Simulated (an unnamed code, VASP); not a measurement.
# SnS2 (Berndtite-2T) in two plane-wave programs

Wanted: the spread between two codes on one cell, functional and k mesh. The cell is taken from a series of runs on this material, whose earlier steps may have relaxed, scaled, displaced or heated it; both programs get it as it stands.

Calculated with the unnamed code; plane waves, with VASP 6.6.1 beside it; PBE with D3(BJ).

## (1) Set-up

Symmetry: P-3m1, No. 164, trigonal system. The conventional cell has a = 3.681 Å, b = 3.681 Å, c = 6.000 Å, α = 90.00°, β = 90.00°, γ = 120.00°. Nearest to S lie 3 Sn at 2.59 Å. Sn has 6 S at 2.59 Å nearest. Farther neighbours and most contacts between anions are not listed.

## (2) the unnamed code: zone-centre phonons, PBE with D3(BJ)

The unnamed code runs on its PAW soft_1 files.

Second derivatives magnify differences that forces hide, and they need a tight electronic threshold.

Input file input.yaml:

```yaml
crystal:
  lattice:
    - [3.6814539245, 0.0, 0.0]
    - [-1.8407269622, 3.1882326215, 0.0]
    - [0.0, 0.0, 5.999900499]
  atoms:
    - { symbol: S, position: [0.3333333333, 0.6666666667, 0.2464993861] }
    - { symbol: S, position: [0.6666666667, 0.3333333333, 0.7535006139] }
    - { symbol: Sn, position: [0.0, 0.0, 0.0] }
kpoints:
  mp_grid: { grid: [12, 12, 8] }
hamiltonian:
  xc: pbe
  dispersion: d3bj
  pseudopotentials: { kind: paw, paw: { folder: soft_1 } }
scf:
  occupations: { method: fixed }
output:
  eigenvalues: true
phonons:
  method: dfpt
  dielectric: true
  rigid_motions: translations
```

Started as:

```bash
> dft run input.yaml --threads 4 --pin off --max-ram 10240MiB --backend cpu --events-out ev --progress --plain --runs-dir out
```

Numbers of over 12 decimals in the logs are rounded to 6 here.

The log of the run:

```text
Engine: dft, x86_64-unknown-linux-gnu
Pseudopotentials: kind: paw
Pseudopotential: S, paw, valence charge 6, recommended cutoff 420 eV (normal), soft_1/S.paw
Pseudopotential: Sn, paw, valence charge 14, recommended cutoff 420 eV (normal), soft_1/Sn.paw
Functional definition: PBE
  parameter kappa = 0.804
  parameter beta = 0.066725
  exchange = pbe_x(kappa = kappa, mu = beta*pi^2/3)
  correlation = pbe_c(beta = beta)
Crystal: 3 atoms, lattice volume = 70.423 Å³
Basis set: ecut = 420 eV, 1389 PW (Γ), exchange–correlation on 50×50×90 points (8 copies of the dense FFT grid, shifted against one another)
Bands: 17, of which v1, the nominal top of the filled ones, is band 13 counted from 1 (12 counted from 0)
Symmetry: 12 space group operations
k-points: 320 of 1152 (irreducible under 2 space group operations, time reversal used)
Non-local potential: S, projectors of the file, l = 0: 2, l = 1: 2, l = 2: 1
Non-local potential: Sn, projectors of the file, l = 0: 2, l = 1: 2, l = 2: 2, l = 3: 1
PAW form: soft (Blöchl's): semilocal exchange-correlation on the pseudo side does not see the compensation charge
PAW one-centre angular grid: S, 110 points (default); XC on 64 Gauss nodes
PAW one-centre angular grid: Sn, 590 points (default); XC on 64 Gauss nodes
Initial density: superposition of atomic densities (chi_scale 0.1, normalization cell, long waves kept (reshape's long-wave potential 0.09 eV rms))
Initial wavefunctions: pseudopotential atomic-orbital guess
Functional: x = pbe(κ = 0.804, μ = 0.219515), c = pbe(β = 0.066725)
SCF iter   1: F=—  HF=-7830.667156 eV  |F-HF|=—  |Δ(HF+E_count)|=         —  Δρ=3.14e-2  dr2=8.02e-1  ethr=3.10e-3  ⟨swp⟩=5.0  Hψ=26816  notcnv=0  defer=611
preconditioner: auto → Resta (q_TF=auto, 2.311 Å⁻¹)  ε∞=3.0  [insulator: Δε(μ)=1.560 eV  Ē_g=16.111 eV  n_scr=22 (ndim 8)  ℏωp=22.6 eV  f_vac=0.010  ε∞_Penn≈3.0]
SCF iter   2: F=—  HF=-7830.489343 eV  |F-HF|=—  |Δ(HF+E_count)|=   1.78e-1  Δρ=1.64e-2  dr2=1.81e-1  ethr=3.08e-3  ⟨swp⟩=2.0  Hψ=8484  notcnv=0  defer=568
SCF iter   3: F=—  HF=-7830.468047 eV  |F-HF|=—  |Δ(HF+E_count)|=   2.13e-2  Δρ=3.07e-3  dr2=5.44e-3  ethr=6.96e-4  ⟨swp⟩=2.0  Hψ=7726  notcnv=0  defer=628
SCF iter   4: F=—  HF=-7830.470259 eV  |F-HF|=—  |Δ(HF+E_count)|=   2.21e-3  Δρ=9.12e-4  dr2=1.23e-3  ethr=2.09e-5  ⟨swp⟩=3.7  Hψ=11563  notcnv=0  defer=635
SCF iter   5: F=—  HF=-7830.469932 eV  |F-HF|=—  |Δ(HF+E_count)|=   3.27e-4  Δρ=2.76e-4  dr2=9.51e-5  ethr=4.71e-6  ⟨swp⟩=3.0  Hψ=9858  notcnv=0  defer=635
SCF iter   6: F=—  HF=-7830.470001 eV  |F-HF|=—  |Δ(HF+E_count)|=   6.88e-5  Δρ=1.37e-4  dr2=2.84e-5  ethr=3.66e-7  ⟨swp⟩=2.6  Hψ=9875  notcnv=0  defer=635
SCF iter   7: F=—  HF=-7830.469994 eV  |F-HF|=—  |Δ(HF+E_count)|=   6.64e-6  Δρ=3.57e-5  dr2=1.25e-6  ethr=1.09e-7  ⟨swp⟩=2.0  Hψ=7088  notcnv=0  defer=146
SCF iter   8: F=—  HF=-7830.469994 eV  |F-HF|=—  |Δ(HF+E_count)|=   1.87e-7  Δρ=5.87e-6  dr2=2.91e-8  ethr=4.81e-9  ⟨swp⟩=3.0  Hψ=10839  notcnv=0  defer=15
SCF iter   9: F=—  HF=-7830.469994 eV  |F-HF|=—  |Δ(HF+E_count)|=   9.64e-8  Δρ=1.38e-6  dr2=2.08e-9  ethr=1.12e-10  ⟨swp⟩=2.1  Hψ=8144  notcnv=0  defer=15
SCF iter  10: F=-7830.469994 eV  HF=-7830.469994 eV  |F-HF|=9.19e-11  |Δ(HF+E_count)|=   6.87e-9  Δρ=2.79e-7  dr2=9.07e-11  ethr=1.00e-12  ⟨swp⟩=8.8  Hψ=45479  notcnv=0
SCF 1 converged in 10 iterations: F = -7830.469994 eV  dr2 = 9.07e-11
  greatest PAW one-centre occupation: 0.993 electrons in one spin orbital (limit 2), on the Sn atom at site 2 (counted from 0), in its partial waves of l = 2
DFPT response loops at Γ: preconditioner auto → Resta (q_TF=auto, 2.311 Å⁻¹)  ε∞=6.5 (no band partly filled); β = 1.00, the filter's whole step (`scf.mixing.beta` (0.50) is not read by the response loops at its default; to damp them type it under 1.00, their step now; it binds the ground state too); Broyden in place of MSR1
── the response to a field inside a basis, on 12×12×8 k-points: an SCF that follows is theirs, and a resumed run solves both again ──
Bands: 14, of which v1, the nominal top of the filled ones, is band 13 counted from 1 (12 counted from 0)
k-points: 312 of 1152 (irreducible under 4 space group operations)
Initial density: handed on by an earlier stage of this run
Initial wavefunctions: pseudopotential atomic-orbital guess (no wavefunctions were taken with the density)
Eigensolver: Dense (312 Hₖ)
SCF iter   1: F=—  HF=-7830.460545 eV  |F-HF|=—  |Δ(HF+E_count)|=         —  Δρ=1.02e-4  dr2=1.26e-6  ethr=1.00e-1
preconditioner: auto → Resta (q_TF=auto, 2.311 Å⁻¹)  ε∞=3.9  [insulator: Δε(μ)=1.408 eV  Ē_g=13.334 eV  n_scr=22 (ndim 8)  ℏωp=22.6 eV  f_vac=0.029  ε∞_Penn≈3.9]
SCF iter   2: F=—  HF=-7830.460548 eV  |F-HF|=—  |Δ(HF+E_count)|=   3.17e-6  Δρ=5.43e-5  dr2=4.02e-7  ethr=4.83e-9
SCF iter   3: F=-7830.460550 eV  HF=-7830.460550 eV  |F-HF|=6.41e-9  |Δ(HF+E_count)|=   1.29e-6  Δρ=5.99e-6  dr2=1.55e-8  ethr=1.55e-9
SCF 1 converged in 3 iterations: F = -7830.460550 eV  dr2 = 1.55e-8
DFPT response loops at Γ: mixed as the last ones told, above
SCF converged after 10 iterations
Free energy (F): -7830.469994 eV
Harris-Foulkes:  -7830.469994 eV  (|F-HF|=9.19e-11)
Internal energy: -7830.469994 eV  (E = F + TS)
E sigma→0 (E₀):  -7830.469994 eV
Fermi energy:    6.046070 eV
--- Per-component energies (eV) ---
  E_band       = -129.038365
  E_kinetic    = 378.617762
  E_local      = -1809.963062  (includes V_loc(G=0)·N_el)
  E_nonlocal   = 214.354639
  E_hartree    = 839.154743
  E_xc         = -302.206147
  E_vxc        = -243.921489  (∫ρ·V_xc dr)
  E_paw        = -5589.069712  (= ΣΔE_a)
  E_vpaw       = -346.436048  (= ΣTr[D̂ρ^β])
  E_aug_tail   = 0.000293  (compensation charges beyond the density's cutoff)
  E_ewald      = -1560.415209
  E_disp       = -0.943302  (pairwise vdW)
  E_smearing   = -0.000000  (= −TS)
  E_closure    = 0.000000  (closes the sum)
  Σ components = -7830.469994   (vs F -7830.469994, Δ=0.00e0)
--- Band table (eV; the first three rows and the last of 320) ---
  k-point 0: bands = [... 9 lower, 5.4462, 5.7261, 5.7261, 6.0281, 7.8679, 9.6952, 11.4299, 11.4299]
  k-point 1: bands = [... 9 lower, 5.4324, 5.7247, 5.7457, 5.7457, 8.1023, 9.7041, 11.3969, 11.3969]
  k-point 2: bands = [... 9 lower, 5.4048, 5.4048, 5.7877, 5.7877, 8.5188, 9.7238, 11.3193, 11.3193]
  k-point 319: bands = [... 9 lower, 2.6524, 3.4577, 5.4310, 5.6771, 8.7827, 11.3010, 11.9813, 12.7847]
--- Phonons (Γ-DFPT): 4 representative perturbations + reference, on 320 of 1152 k-points (Σ response iterations 13) ---
  k mesh reduced under 2 symmetry operations, with k and −k counted as one. Each operation leaves every solved perturbation unchanged. A smaller set is not considered because the run solves the response to a homogeneous field
  ASR residual: 1.283e-4 → 0.000e0 eV/Å²; symmetrization residual: 5.710e-6 eV/Å²
  pairwise dispersion correction: d3bj (s6 = 1.0, s8 = 0.7875, a1 = 0.4289, a2_bohr = 4.4407), with the weights of each atom's references fixed at the reference crystal's, and the forces and stress that the weights' published response gives there kept as a pressure on the atom's counted neighbours (hamiltonian.dispersion)
  ASR residual per site (eV/Å²): 2.74e-5 2.74e-5 1.28e-4
  Γ frequencies (cm⁻¹): 0.00 0.00 0.00 198.30 198.30 199.63 199.63 302.33 332.57
  ε∞ (high-frequency dielectric tensor):
        8.396411     0.000000     0.000000
        0.000000     8.396411     0.000000
        0.000000     0.000000     5.757880
  ε⁰ (static dielectric tensor: ions relaxed, cell fixed):
       18.765586     0.000000    -0.000000
        0.000000    18.765586    -0.000000
       -0.000000    -0.000000     6.211675
  ε⁰ − ε∞ (ionic part):
       10.369175     0.000000    -0.000000
        0.000000    10.369175    -0.000000
       -0.000000    -0.000000     0.453795
  softest optical mode at Γ: 198.30 cm⁻¹; the repairs (sum rule, projections) moved no ω² at Γ by more than (0.85 cm⁻¹)²
  Born effective charges Z* (e; rows j = field, columns β = displacement):
    site 0:
        -2.46452   -0.00000    0.00000
        -0.00000   -2.46452    0.00000
        -0.00000   -0.00000   -0.86465
    site 1:
        -2.46452   -0.00000    0.00000
        -0.00000   -2.46452    0.00000
         0.00000   -0.00000   -0.86465
    site 2:
         4.92904    0.00000   -0.00000
         0.00000    4.92904   -0.00000
        -0.00000    0.00000    1.72930
  Z* charge neutrality: 9.409e-4 e pre-enforcement
  solved inside a basis spanned on kpoints, on 12×12×8 k-points, its susceptibility summed on 16×16×8: ε∞ is read to err by 3.6e-2, Z* by 2.5e-2 e (field_mesh: kpoints solves on kpoints); Z* is corrected for what the basis lacks
  optical modes at Γ without the LO–TO term, one row a degenerate level:
      ω (cm⁻¹)  modes    IR ((D/Å)²/amu)
        198.30      2            26.9268
        199.63      2             0.0000
        302.33      1             0.0000
        332.57      1             1.6572
  optical modes at Γ + LO–TO along q̂ = [1.0000, 0.0000, 0.0000]:
      ω (cm⁻¹)  modes    IR ((D/Å)²/amu)
        198.30      1            13.4634
        199.63      2             0.0000
[...]
optical modes at Γ + LO–TO along q̂ = [0.0000, 1.0000, 0.0000]:
      ω (cm⁻¹)  modes    IR ((D/Å)²/amu)
[...]
199.63      2             0.0000
        296.46      1            13.4634
        302.33      1             0.0000
        332.57      1             1.6572
  optical modes at Γ + LO–TO along q̂ = [0.0000, 0.0000, 1.0000]:
      ω (cm⁻¹)  modes    IR ((D/Å)²/amu)
        198.30      2            26.9268
        199.63      2             0.0000
        302.33      1             0.0000
        345.42      1             1.6572
```

It took 4.6 min on 4 threads of Intel Xeon at 2.50GHz (Skylake/Cascade Lake), shared host; peak memory 1.6 GiB.

The column dr2 measures how far the density is from self-consistency, as an energy; F and HF (Harris–Foulkes) agree once it is small.

[end of part 1 of 2]

[Lines on the potential files, build, host, timing and source positions are cut from VASP's logs without a mark.]

[Logs are printed without paths, hosts, clocks, repeated set-up lines and the standing remarks that a program may print on its own settings, such as how far it seeks lower states.]

[Hosts, paths, dates, database ids (printed as entryN), source tags and the programs' standing remarks are cut or masked in the printed files.]

[VASP runs that did not converge can be left out without a line of their own.]
